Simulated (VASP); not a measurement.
## Lattice of ZnO (zincite) across functionals and dispersion corrections

Aim: relax ZnO (zincite) at several levels and hold each cell against experiment. The levels: PBE, LDA, r2SCAN and PBE + D3(BJ). LASPH is on for some levels and off for others; the table marks which. The start is a cell from a database of measured crystal structures.

Program: VASP 6.6.1. Level of theory: PBE; plane waves and PAW (Zn, O), in the first sound run; inputs show where later runs differ. Results are calculated unless marked as measured.

**Measured values to reproduce.**

For ZnO, wurtzite (polycrystalline, from oxalate precursor, 298 K), “Local structures of polar wurtzites Zn1-xMgxO studied by Raman and 67Zn/25Mg NMR spectroscopies and by total neutron scattering” (2008, arxiv:0808.0492) gives, by time-of-flight neutron powder diffraction: lattice constant a (a, Rietveld) 3.24945 ± 1e-05 Å; lattice constant c (c, Rietveld) 5.20574 ± 3e-05 Å.

## (1) Set-up

Before any relaxation, the start is as follows. Symmetry: P6_3mc, No. 186, hexagonal system. The conventional cell has a = 3.249 Å, b = 3.249 Å, c = 5.206 Å, α = 90.00°, β = 90.00°, γ = 120.00°. Zn has 4 O at 1.97 to 1.98 Å nearest. Nearest to O lie 4 Zn at 1.97 to 1.98 Å. Farther neighbours and most contacts between anions are not listed.

Structure file:

```xyz
4
Lattice="3.2493 0.0000 0.0000 -1.6247 2.8140 0.0000 0.0000 0.0000 5.2057" Properties=species:S:1:pos:R:3 pbc="T T T"
Zn    0.0000    1.8760    2.6029
Zn    1.6247    0.9380    0.0000
O     1.6247    0.9380    1.9730
O     0.0000    1.8760    4.5759
```

## (2) Relaxation with PBE

Properties are meant for the cell that this level of theory prefers, so cell and atoms are relaxed first (ISIF = 3) until forces and stress are small; EDIFFG sets the threshold. PBE, the usual starting point, adds the gradient of the density.

The input, INCAR:

```
SYSTEM = ZnO
PREC = Accurate
ENCUT = 560
EDIFF = 1E-06
NELM = 100
ISMEAR = -1
SIGMA = 0.05
LREAL = .FALSE.
ALGO = Normal
GGA = PE
NBANDS = 24
LORBIT = 11
LWAVE = .FALSE.
LCHARG = .FALSE.
KPAR = 2
IBRION = 2
NSW = 60
ISIF = 3
EDIFFG = -0.01
```

The input, POSCAR:

```
ZnO
1.0
    3.2493080000      0.0000000000      0.0000000000
   -1.6246540000      2.8139832727      0.0000000000
    0.0000000000      0.0000000000      5.2057090000
Zn O
2 2
Direct
    0.3333333333      0.6666666667      0.5000000000
    0.6666666667      0.3333333333      0.0000000000
    0.6666666667      0.3333333333      0.3790100000
    0.3333333333      0.6666666667      0.8790100000
```

The input, KPOINTS:

```
Automatic mesh
0
Gamma
8 8 5
0 0 0
```

PAW data sets: Zn and O (PBE family, release 64).

Started as:

```
mpirun -np 2 vasp_std
```

Output:

```text
[banner, memory and clock lines left out]
running    2 mpi-ranks, on    1 nodes
 distrk:  each k-point on    1 cores,    2 groups
 distr:  one band on    1 cores,    1 groups

 POSCAR found type information on POSCAR ZnO
 POSCAR found :  2 types and       4 ions
 LDA part: xc-table for (Slater+PW92), standard interpolation
 POSCAR, INCAR and KPOINTS ok, starting setup
 FFT: planning ... GRIDC
 FFT: planning ... GRID_SOFT
 FFT: planning ... GRID
 WAVECAR not read
 entering main loop
       N       E                     dE             d eps       ncg     rms          rms(c)
DAV:   1     0.298488915314E+03    0.29849E+03   -0.19584E+04  1448   0.231E+03
DAV:   2     0.792050707354E+01   -0.29057E+03   -0.27576E+03  1568   0.441E+02
DAV:   3    -0.206052152272E+02   -0.28526E+02   -0.28323E+02  1624   0.144E+02
DAV:   4    -0.210619228244E+02   -0.45671E+00   -0.45644E+00  1744   0.192E+01
DAV:   5    -0.210647378366E+02   -0.28150E-02   -0.28150E-02  1584   0.141E+00    0.147E+01
DAV:   6    -0.176744322694E+02    0.33903E+01   -0.90471E+00  2512   0.667E+01    0.907E+00
DAV:   7    -0.178526556236E+02   -0.17822E+00   -0.27011E+00  1488   0.182E+01    0.537E+00
DAV:   8    -0.178670942187E+02   -0.14439E-01   -0.60099E-01  2160   0.781E+00    0.165E+00
DAV:   9    -0.178158733612E+02    0.51221E-01   -0.12464E-01  2232   0.663E+00    0.307E-01
DAV:  10    -0.178188557765E+02   -0.29824E-02   -0.43432E-02  1456   0.145E+00    0.146E-01
DAV:  11    -0.178188447559E+02    0.11021E-04   -0.99202E-04  2008   0.356E-01    0.295E-02
DAV:  12    -0.178188991996E+02   -0.54444E-04   -0.82795E-05  1760   0.119E-01    0.308E-02
DAV:  13    -0.178188945678E+02    0.46317E-05   -0.22588E-05  1912   0.971E-02    0.107E-02
DAV:  14    -0.178188937475E+02    0.82033E-06   -0.95822E-06  1680   0.371E-02
   1 F= -.17818894E+02 E0= -.17818891E+02  d E =-.178189E+02
 curvature:   0.00 expect dE= 0.000E+00 dE for cont linesearch  0.000E+00
 trial: gam= 0.00000 g(F)=  0.108E-02 g(S)=  0.114E+00 ort = 0.000E+00 (trialstep = 0.100E+01)
 search vector abs. value=  0.115E+00
 bond charge predicted
       N       E                     dE             d eps       ncg     rms          rms(c)
DAV:   1    -0.193486057859E+02   -0.15297E+01   -0.22570E+01  1688   0.921E+01    0.890E+00
DAV:   2    -0.180238996543E+02    0.13247E+01   -0.42855E+00  1872   0.364E+01    0.338E+00
DAV:   3    -0.178959674432E+02    0.12793E+00   -0.15036E-01  1888   0.113E+01    0.197E+00
DAV:   4    -0.178488773788E+02    0.47090E-01   -0.64733E-02  2112   0.346E+00    0.258E-01
DAV:   5    -0.178485106416E+02    0.36674E-03   -0.10590E-02  1544   0.888E-01    0.549E-02
DAV:   6    -0.178485281645E+02   -0.17523E-04   -0.16712E-04  1992   0.263E-01    0.331E-02
DAV:   7    -0.178485484864E+02   -0.20322E-04   -0.96856E-05  2192   0.200E-01    0.190E-02
DAV:   8    -0.178485460542E+02    0.24323E-05   -0.52390E-05  1552   0.145E-01    0.268E-03
DAV:   9    -0.178485462132E+02   -0.15906E-06   -0.13121E-06  1144   0.138E-02
   2 F= -.17848546E+02 E0= -.17848540E+02  d E =-.296525E-01
[...]
3 F= -.17856919E+02 E0= -.17856915E+02  d E =-.380257E-01
[...]
4 F= -.17856908E+02 E0= -.17856904E+02  d E =-.380142E-01
[...]
5 F= -.17856960E+02 E0= -.17856955E+02  d E =-.519601E-04
[...]
6 F= -.17856970E+02 E0= -.17856965E+02  d E =-.617846E-04
 curvature:  -0.72 expect dE=-0.437E-04 dE for cont linesearch -0.149E-07
 trial: gam= 0.45958 g(F)=  0.352E-04 g(S)=  0.253E-04 ort = 0.129E-05 (trialstep = 0.104E+01)
 search vector abs. value=  0.787E-04
 bond charge predicted
       N       E                     dE             d eps       ncg     rms          rms(c)
DAV:   1    -0.178573696548E+02   -0.39974E-03   -0.17159E-02  1696   0.155E+00    0.146E-01
DAV:   2    -0.178570697559E+02    0.29990E-03   -0.16746E-03  1904   0.700E-01    0.556E-02
DAV:   3    -0.178570331883E+02    0.36568E-04   -0.33859E-05  2008   0.132E-01    0.321E-02
DAV:   4    -0.178570179883E+02    0.15200E-04   -0.24513E-05  1936   0.547E-02    0.499E-03
DAV:   5    -0.178570178764E+02    0.11196E-06   -0.31597E-06  1384   0.170E-02
   7 F= -.17857018E+02 E0= -.17857013E+02  d E =-.481926E-04
 trial-energy change:   -0.000048  1 .order   -0.000050   -0.000063   -0.000037
 step:   2.5299(harm=  2.5299)  dis= 0.00182  next Energy=   -17.857047 (dE=-0.772E-04)
 reached required accuracy - stopping structural energy minimisation
```

The job ended after 35 s (2 MPI ranks of Intel Xeon 6975P-C (Granite Rapids), shared host; peak memory 0.35 GiB).

Lines that name or quote the potential files are left out of all logs, and their timing lines are given in words.

OUTCAR, selected parts (step 2):

```text
ion  position               nearest neighbor table
   1  0.333  0.667  0.500-   4 1.97   3 1.98   3 1.98   3 1.98
   2  0.667  0.333  0.000-   3 1.97   4 1.98   4 1.98   4 1.98
   3  0.667  0.333  0.379-   2 1.97   1 1.98   1 1.98   1 1.98
   4  0.333  0.667  0.879-   1 1.97   2 1.98   2 1.98   2 1.98

  LATTYP: Found a hexagonal cell.
 ALAT       =     3.2493080000
 C/A-ratio  =     1.6020977390

 Subroutine GETGRP returns: Found 12 space group operations
 (whereof  6 operations were pure point group operations)

The static configuration has the point symmetry C_3v.
 The point group associated with its full space group is C_6v.

 Found     30 irreducible k-points:

   k-points           NKPTS =     30   k-points in BZ     NKDIM =     30   number of bands    NBANDS=     24

   dimension x,y,z NGX =    28 NGY =   28 NGZ =   40
   dimension x,y,z NGXF=    56 NGYF=   56 NGZF=   80

   ENCUT  =  560.0 eV  41.16 Ry    6.42 a.u.   6.27  6.27 10.04*2*pi/ulx,y,z

   NELECT =      36.0000    total number of electrons

 k-points in reciprocal lattice and weights: Automatic mesh
   0.00000000  0.00000000  0.00000000       0.003
   0.12500000  0.00000000  0.00000000       0.019
   0.25000000  0.00000000  0.00000000       0.019
   0.37500000  0.00000000  0.00000000       0.019
   0.50000000  0.00000000  0.00000000       0.009
   0.12500000  0.12500000  0.00000000       0.019
   0.25000000  0.12500000  0.00000000       0.038
   0.37500000  0.12500000  0.00000000       0.038
   0.25000000  0.25000000  0.00000000       0.019
[...]
0.25000000  0.25000000  0.40000000       0.038
   0.37500000  0.25000000  0.40000000       0.038

 average (electrostatic) potential at core
       1 -36.1258       2 -36.1258       3 -73.3801       4 -73.3801

 E-fermi :   1.2303

 k-point     1 :       0.0000    0.0000    0.0000
  band No.  band energies     occupation
    ...
     14       0.0907      2.00000
     15       0.0907      2.00000
     16       0.7573      1.99984
     17       0.8340      1.99928
     18       0.8340      1.99928
     19       1.5507      0.00329
     20       5.8923      0.00000
     21       8.8870      0.00000
     22      13.5127      0.00000
     23      13.5127      0.00000
    ...

 k-point     2 :       0.1250    0.0000    0.0000
  band No.  band energies     occupation
    ...
     14      -0.4483      2.00000
     15      -0.1033      2.00000
     16       0.0265      2.00000
     17       0.6595      1.99998
     18       0.7293      1.99991
     19       2.5620      0.00000
     20       6.4934      0.00000
     21       8.8912      0.00000
     22      12.1501      0.00000
     23      13.6468      0.00000
    ...

 k-point     3 :       0.2500    0.0000    0.0000
  band No.  band energies     occupation
    ...
     14      -1.5684      2.00000
     15      -0.8613      2.00000
     16      -0.5720      2.00000
     17       0.3582      2.00000
     18       0.4612      2.00000
     19       3.9921      0.00000
     20       7.6466      0.00000
     21       8.8707      0.00000
     22      10.3278      0.00000
     23      12.1809      0.00000
    ...

  Total        0.0122808      0.0122808      0.0141802      0.0000000      0.0000000      0.0000000
  in kB        0.3962185      0.3962185      0.4574983      0.0000000      0.0000000      0.0000000
  external PRESSURE =       0.4166451 kB  Pullay stress =       0.0000000 kB

  energy-cutoff  :      560.00
  volume of cell :       49.66
      direct lattice vectors                 reciprocal lattice vectors
     3.288512529 -0.000000000  0.000000000     0.304088852  0.175565781 -0.000000000
    -1.644256265  2.847935391  0.000000000     0.000000000  0.351131561  0.000000000
     0.000000000 -0.000000000  5.302398439    -0.000000000 -0.000000000  0.188593900

 POSITION                                       TOTAL-FORCE (eV/Angst)
 -----------------------------------------------------------------------------------
     -0.00000      1.89862      2.64970         0.000000     -0.000000      0.008343
      1.64426      0.94931      5.30090         0.000000     -0.000000      0.008343
      1.64426      0.94931      2.01116        -0.000000      0.000000     -0.008343
     -0.00000      1.89862      4.66236        -0.000000      0.000000     -0.008343
 -----------------------------------------------------------------------------------
    total drift:                                0.000000      0.000001     -0.000314

  FREE ENERGIE OF THE ION-ELECTRON SYSTEM (eV)
  ---------------------------------------------------
  free  energy   TOTEN  =       -17.8570178764 eV

  energy  without entropy=      -17.8570088583  energy(sigma->0) =      -17.85701337

 reached required accuracy - stopping structural energy minimisation

 total charge
# of ion       s       p       d       tot
------------------------------------------
    1        0.446   0.452   9.890  10.788
    2        0.446   0.452   9.890  10.788
    3        1.549   3.436   0.000   4.984
    4        1.549   3.436   0.000   4.984
--------------------------------------------------
tot          3.990   7.776  19.780  31.545

[... 3 further parts left out ...]
```

The gap is read on the k-mesh alone, so it is an upper bound where the band edges lie off the mesh. The run keeps the 12 symmetry operations of its start, so it cannot find a distortion of lower symmetry.

Relaxation path:

```csv
step,energy less that of the first step (eV),largest force (eV/Å),pressure (GPa),volume (Å³)
1,0.0000,0.0749,5.92,47.60
2,-0.0297,0.0291,-2.54,50.69
3,-0.0380,0.0035,-0.03,49.67
4,-0.0380,0.0022,0.05,49.63
5,-0.0381,0.0104,0.18,49.62
6,-0.0381,0.0135,0.09,49.61
7,-0.0381,0.0083,0.04,49.66
```

```csv
"conventional cell, symmetrised",before,after,change
a (Å),3.249,3.289,+1.2 %
b (Å),3.249,3.289,+1.2 %
c (Å),5.206,5.302,+1.9 %
volume (Å³/atom),11.90,12.41,+4.3 %
```

The relaxed structure:

```xyz
4
Lattice="3.2885 0.0000 0.0000 -1.6443 2.8479 0.0000 0.0000 0.0000 5.3024" Properties=species:S:1:pos:R:3 pbc="T T T"
Zn    0.0000    1.8986    2.6497
Zn    1.6443    0.9493   -0.0015
O     1.6443    0.9493    2.0112
O     0.0000    1.8986    4.6624
```

This step gave:

```yaml
electrons: 36
bands: 24
irreducible_k_points: 30
symmetry_operations: 12
free_energy_toten: -17.86 eV
fermi_energy: 1.230 eV
pressure: 0.04166 GPa
metallic: no
valence_top_at_k: 0, 0, 0
conduction_bottom_at_k: 0, 0, 0
least_direct_gap_at_k: 0, 0, 0
scf_cycles_over_all_ionic_steps: 50
gap_on_the_k_mesh: 0.7167 eV
least_direct_gap_on_the_k_mesh: 0.7167 eV
```

It ends with a largest force of 0.008 eV/Å and a pressure of 0.04 GPa. The volume lies +4.3 % from that of the database's start. The conventional cell has a = 3.289 and c = 5.302 Å.

[end of part 1 of 3]

[Lines on the potential files, build, host, timing and source positions are cut from VASP's logs without a mark.]

[Logs are printed without paths, hosts, clocks, repeated set-up lines and the standing remarks that a program may print on its own settings, such as how far it seeks lower states.]

[Hosts, paths, dates, database ids (printed as entryN), source tags and the programs' standing remarks are cut or masked in the printed files.]

[A measured line is paired with the nearest computed mode of its activity, which favours agreement.]

[In band tables of VASP the shares of atoms and orbitals are scaled to a sum of 1 inside the atoms' spheres.]
